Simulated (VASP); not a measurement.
A run of VASP 6.6.1:

File INCAR:

```
SYSTEM = BaAlSiH
ALGO = Normal
EDIFF = 1E-6
ENCUT = 520
GGA = PE
ISIF = 2
ISMEAR = 0
LASPH = .TRUE.
LCHARG = .FALSE.
LREAL = .FALSE.
LWAVE = .FALSE.
NBANDS = 17
NELM = 100
PREC = Accurate
SIGMA = 0.1
```

Contents of KPOINTS:

```
Automatic mesh
0
Gamma
  3 3 2
  0 0 0.5
```

Contents of POSCAR:

```
BaAlSiH
1.0
    4.3342275204      0.0000000000      0.0000000000
   -2.1671137602      3.7535511384      0.0000000000
    0.0000000000      0.0000000000      5.2625520000
Ba Al Si H
1 1 1 1
Direct
    0.0000000000      0.0000000000      0.0004360000
    0.6666666667      0.3333333333      0.4652480000
    0.3333333333      0.6666666667      0.5423070000
    0.6666666667      0.3333333333      0.1349100000
```

Potentials or basis: VASP PAW PBE potentials, release 64 (Ba_sv, Al, Si, H).

The run is started by

```console
$ cat potpaw_PBE.64/Ba_sv/POTCAR potpaw_PBE.64/Al/POTCAR potpaw_PBE.64/Si/POTCAR potpaw_PBE.64/H/POTCAR > POTCAR
$ mpirun -np 1 vasp_std > vasp.out
```

Hardware: 1 thread of Intel(R) Xeon(R) Platinum 8375C CPU @ 2.90GHz (Ice Lake), on a shared host.

Estimate the wall time of this run.

Wall time 13 s on 1 thread of Intel(R) Xeon(R) Platinum 8375C CPU @ 2.90GHz (Ice Lake), on a shared host, peak memory 0.19 GiB. Counts: scf iterations 13, k points 4.
